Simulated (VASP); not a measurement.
# Ca3GeN (P4/mmm) in VASP: notebook, part 2 of 3

VASP 6.6.1.

**3. Single point, PBEsol (uniaxial strain along c: +2.0 %)**

File INCAR:

```
ALGO = Normal
EDIFF = 1E-6
ENCUT = 520
GGA = PS
ISIF = 2
ISMEAR = 0
LASPH = True
LCHARG = False
LREAL = False
LWAVE = False
NBANDS = 32
NELM = 80
PREC = Accurate
SIGMA = 0.1
```

File KPOINTS:

```
k-points
0
Gamma
  8 8 8
```

File POSCAR:

```
Ca3GeN
1.0
    4.7309783232      0.0000000000      0.0000000000
    0.0000000000      4.7309783232      0.0000000000
    0.0000000000      0.0000000000      4.8498471253
Ca Ge N
3 1 1
Direct
    0.0000000000      0.5000000000      0.5000000000
    0.5000000000      0.0000000000      0.5000000000
    0.5000000000      0.5000000000      0.0000000000
    0.0000000000      0.0000000000      0.0000000000
    0.5000000000      0.5000000000      0.5000000000
```

Potentials or basis: VASP PAW PBE potentials, release 64 (Ca_sv, Ge_d, N).

Started as:

```bash
cat potpaw_PBE.64/Ca_sv/POTCAR potpaw_PBE.64/Ge_d/POTCAR potpaw_PBE.64/N/POTCAR > POTCAR
mpirun -np 1 vasp_std > vasp.out
```

OUTCAR:

```text
EDIFF = 1E-6
   ENCUT = 520
   GGA = PS
   ISIF = 2
   ISMEAR = 0
   LASPH = True
   LREAL = False
   NELM = 80
   PREC = Accurate

 ion  position               nearest neighbor table
   1  0.000  0.500  0.500-   5 2.37   5 2.37
   2  0.500  0.000  0.500-   5 2.37   5 2.37
   3  0.500  0.500  0.000-   5 2.42   5 2.42
   4  0.000  0.000  0.000-
   5  0.500  0.500  0.500-   1 2.37   2 2.37   2 2.37   1 2.37   3 2.42   3 2.42

  LATTYP: Found a simple tetragonal cell.
 ALAT       =     4.7309783232
 C/A-ratio  =     1.0251256281

  Lattice vectors:

 A1 = (   4.7309783232,   0.0000000000,   0.0000000000)
 A2 = (   0.0000000000,   4.7309783232,   0.0000000000)
 A3 = (   0.0000000000,   0.0000000000,   4.8498471253)

Analysis of symmetry for initial positions (statically):
=====================================================================
 Subroutine PRICEL returns:
 Original cell was already a primitive cell.

 Routine SETGRP: Setting up the symmetry group for a
 simple tetragonal supercell.

 Subroutine GETGRP returns: Found 16 space group operations
 (whereof 16 operations were pure point group operations)
 out of a pool of 16 trial point group operations.

The static configuration has the point symmetry D_4h.

Analysis of symmetry for dynamics (positions and initial velocities):
=====================================================================
 Subroutine PRICEL returns:
 Original cell was already a primitive cell.

 Routine SETGRP: Setting up the symmetry group for a
 simple tetragonal supercell.

 Subroutine GETGRP returns: Found 16 space group operations
 (whereof 16 operations were pure point group operations)
 out of a pool of 16 trial point group operations.

The dynamic configuration has the point symmetry D_4h.

 Subroutine INISYM returns: Found 16 space group operations
 (whereof 16 operations are pure point group operations),
 and found     1 'primitive' translations

----------------------------------------------------------------------------------------

                                     Primitive cell

  volume of cell :     108.5500

  direct lattice vectors                    reciprocal lattice vectors
     4.730978323  0.000000000  0.000000000     0.211372771  0.000000000  0.000000000
     0.000000000  4.730978323  0.000000000     0.000000000  0.211372771  0.000000000
     0.000000000  0.000000000  4.849847125     0.000000000  0.000000000  0.206192066

  length of vectors
     4.730978323  4.730978323  4.849847125     0.211372771  0.211372771  0.206192066

  position of ions in fractional coordinates (direct lattice)
     0.000000000  0.500000000  0.500000000
     0.500000000  0.000000000  0.500000000
     0.500000000  0.500000000  0.000000000
     0.000000000  0.000000000  0.000000000
     0.500000000  0.500000000  0.500000000

  ion indices of the primitive-cell ions
   primitive index   ion index
                 1           1
                 2           2
                 3           3
                 4           4
                 5           5

[... 22 lines left out ...]
 ===========================================

 Found     75 irreducible k-points:

 Following reciprocal coordinates:
            Coordinates               Weight
  0.000000  0.000000  0.000000      1.000000
  0.125000  0.000000  0.000000      4.000000
  0.250000  0.000000  0.000000      4.000000
  0.375000  0.000000  0.000000      4.000000
  0.500000  0.000000  0.000000      2.000000
  0.125000  0.125000  0.000000      4.000000
[... 16 lines left out ...]
  0.375000  0.125000  0.125000     16.000000
  0.500000  0.125000  0.125000      8.000000
 [... further k-points ...]
   k-points           NKPTS =     75   k-points in BZ     NKDIM =     75   number of bands    NBANDS=     32
   number of dos      NEDOS =    301   number of ions     NIONS =      5
   total plane-waves  NPLWV =  46656
   dimension x,y,z NGX =    36 NGY =   36 NGZ =   36
   dimension x,y,z NGXF=    72 NGYF=   72 NGZF=   72
   ions per type =               3   1   1
   NGX,Y,Z   is equivalent  to a cutoff of  12.65, 12.65, 12.34 a.u.
   NGXF,Y,Z  is equivalent  to a cutoff of  25.30, 25.30, 24.68 a.u.
 SYSTEM =  unknown system
   PREC   = accura    normal or accurate (medium, high low for compatibility)
   ISTART =      0    job   : 0-new  1-cont  2-samecut
   ICHARG =      2    charge: 1-file 2-atom 10-const
   ISPIN  =      1    spin polarized calculation?
   LNONCOLLINEAR =      F non collinear calculations
   LSORBIT =      F    spin-orbit coupling
   LASPH  =      T    aspherical Exc in radial PAW
   ENCUT  =  520.0 eV  38.22 Ry    6.18 a.u.   8.80  8.80  9.02*2*pi/ulx,y,z
   NELM   =     80;   NELMIN=  2; NELMDL= -5     # of ELM steps
   EDIFF  = 0.1E-05   stopping-criterion for ELM
   LREAL  =      F    real-space projection
   EDIFFG = 0.1E-04   stopping-criterion for IOM
   NSW    =      0    number of steps for IOM
   IBRION =     -1    ionic relax: 0-MD 1-quasi-New 2-CG
   NFREE  =      0    steps in history (QN), initial steepest desc. (CG)
   ISIF   =      2    stress and relaxation
   ISYM   =      2    0-nonsym 1-usesym 2-fastsym
   POTIM  = 0.5000    time-step for ionic-motion
   TEBEG  =    0.0;   TEEND  =   0.0 temperature during run
   PSTRESS=    0.0 pullay stress
   NELECT =      49.0000    total number of electrons
   NUPDOWN=      -1.0000    fix difference up-down
   EMIN   =  10.00;   EMAX   =-10.00  energy-range for DOS
   EFERMI =   0.00;   METHOD = LEGACY
   ISMEAR =     0;   SIGMA  =   0.10  broadening in eV -4-tet -1-fermi 0-gaus
   EFERMI_NEDOS =   21; number of points for ismear=-14 and -15
   IALGO  =     38    algorithm
   IMIX   =      4    mixing-type and parameters
     AMIX     =   0.40;   BMIX     =  1.00
     AMIX_MAG =   1.60;   BMIX_MAG =  1.00
  volume/ion in A,a.u.               =      21.71       146.51
  Fermi-wavevector in a.u.,A,eV,Ry     =   1.255828  2.373171 21.457806  1.577104
  Thomas-Fermi vector in A             =   2.389566
   LORBIT       =      0    0 simple, 1 ext, 2 COOP (PROOUT), +10 PAW based schemes
   GGA     = PS    functional components
   LHFCALC =     F    Hartree Fock is set to
   AEXX    =    0.0000 exact exchange contribution
   IVDW    =     0    specifies the selected vdW correction
   LEPSILON=     F    determine dielectric tensor
   LRPA    =     F    only Hartree local field effects (RPA)
 non-spin polarized calculation
 Gauss-broadening in eV      SIGMA  =   0.10
  energy-cutoff  :      520.00
  volume of cell :      108.55
 maximum number of plane-waves:      2958
 NGX is ok and might be reduce to    36
   NGX = 17   NGY = 17   NGZ = 19

 number of electron      48.9999996 magnetization

 Free energy of the ion-electron system (eV)
  ---------------------------------------------------
  ext. energy  EPLUGINS =         0.00000000
  ---------------------------------------------------
  free energy    TOTEN  =       -23.91175109 eV

  energy without entropy =      -23.89153856  energy(sigma->0) =      -23.90164483

 E-fermi :   3.0695     XC(G=0):  -9.7745

 val. band max:        3.0661724530   @ k =   0.2500   0.0000   0.5000
 cond. band min:       3.0841765603   @ k =   0.3750   0.1250   0.0000
 fundamental gap:      0.0180041073
 Fermi energy:         3.0694631650

 k-point     1 :       0.0000    0.0000    0.0000
  band No.  band energies     occupation
      1     -36.5006      2.00000
      2     -36.3578      2.00000
      3     -36.2993      2.00000
      4     -20.0394      2.00000
      5     -20.0356      2.00000
      6     -20.0249      2.00000
[... 829 lines left out ...]
     31       7.5459      0.00000
     32       7.9280      0.00000

 [... further k-points ...]

------------------------ aborting loop because EDIFF is reached ----------------------------------------

  FORCE on cell =-STRESS in cart. coord.  units (eV):
  Direction    XX          YY          ZZ          XY          YZ          ZX
  --------------------------------------------------------------------------------------
  -------------------------------------------------------------------------------------
  Total        0.1605894      0.1605894     -1.0422857      0.0000000     -0.0000000      0.0000000
  in kB        2.3702687      2.3702687    -15.3839336      0.0000000     -0.0000000      0.0000000
  external PRESSURE =      -3.5477987 kB  Pullay stress =       0.0000000 kB

 VOLUME and BASIS-vectors are now :
 -----------------------------------------------------------------------------
  energy-cutoff  :      520.00
  volume of cell :      108.55
      direct lattice vectors                 reciprocal lattice vectors
     4.730978323  0.000000000  0.000000000     0.211372771  0.000000000  0.000000000
     0.000000000  4.730978323  0.000000000     0.000000000  0.211372771  0.000000000
     0.000000000  0.000000000  4.849847125     0.000000000  0.000000000  0.206192066

 POSITION                                       TOTAL-FORCE (eV/Angst)
 -----------------------------------------------------------------------------------
      0.00000      2.36549      2.42492         0.000000      0.000000      0.000000
      2.36549      0.00000      2.42492         0.000000      0.000000      0.000000
      2.36549      2.36549      0.00000         0.000000      0.000000      0.000000
      0.00000      0.00000      0.00000         0.000000      0.000000      0.000000
      2.36549      2.36549      2.42492         0.000000      0.000000      0.000000
 -----------------------------------------------------------------------------------
    total drift:                                0.000000      0.000000      0.000000

  FREE ENERGIE OF THE ION-ELECTRON SYSTEM (eV)
  ---------------------------------------------------
  free  energy   TOTEN  =       -23.9117510913 eV

  energy  without entropy=      -23.8915385646  energy(sigma->0) =      -23.90164483
```

OSZICAR:

```text
N       E                     dE             d eps       ncg     rms          rms(c)
DAV:   1     0.532052922067E+03    0.53205E+03   -0.23788E+04  5560   0.235E+03
DAV:   2     0.441335962044E+02   -0.48792E+03   -0.47079E+03  4872   0.698E+02
DAV:   3    -0.234488371781E+02   -0.67582E+02   -0.66406E+02  7200   0.167E+02
DAV:   4    -0.281484576739E+02   -0.46996E+01   -0.46686E+01  6640   0.475E+01
DAV:   5    -0.284088626373E+02   -0.26040E+00   -0.26011E+00  8384   0.913E+00    0.116E+01
DAV:   6    -0.242606143683E+02    0.41482E+01   -0.26875E+01  5896   0.173E+01    0.600E+00
DAV:   7    -0.240326024599E+02    0.22801E+00   -0.28465E+00  6216   0.627E+00    0.285E+00
DAV:   8    -0.239171161953E+02    0.11549E+00   -0.64542E-01  6032   0.417E+00    0.623E-01
DAV:   9    -0.239137246084E+02    0.33916E-02   -0.61332E-02  7256   0.127E+00    0.430E-01
DAV:  10    -0.239131639470E+02    0.56066E-03   -0.36461E-02  6464   0.903E-01    0.176E-01
DAV:  11    -0.239116603016E+02    0.15036E-02   -0.87294E-03  6024   0.595E-01    0.832E-02
DAV:  12    -0.239117702688E+02   -0.10997E-03   -0.64031E-04  7104   0.158E-01    0.196E-02
DAV:  13    -0.239117505654E+02    0.19703E-04   -0.12882E-04  6480   0.786E-02    0.718E-03
DAV:  14    -0.239117510913E+02   -0.52585E-06   -0.93324E-06  5824   0.226E-02
   1 F= -.23911751E+02 E0= -.23901645E+02  d E =-.202125E-01
```

It took 3 min on 1 thread of Intel Xeon Platinum 8259CL at 2.50GHz (Skylake/Cascade Lake), shared host; peak memory 0.36 GiB.

Results:

| Item | Value |
| --- | --- |
| Free energy | -23.9118 eV |
| Pressure | -0.4 GPa |
| Band gap on the k mesh | zero (an odd number of electrons rules out a gap without spin polarisation) |

Stress tensor (GPa, compression positive):
```
 0.24  0.00  0.00
 0.00  0.24  0.00
 0.00  0.00 -1.54
```

Caveat: the cell differs from its parent crystal (uniaxial strain along c: +2.0 %); the PAW data sets were made with another functional, which shifts forces and pressure a little.

(Continued in part 3 of 3.)
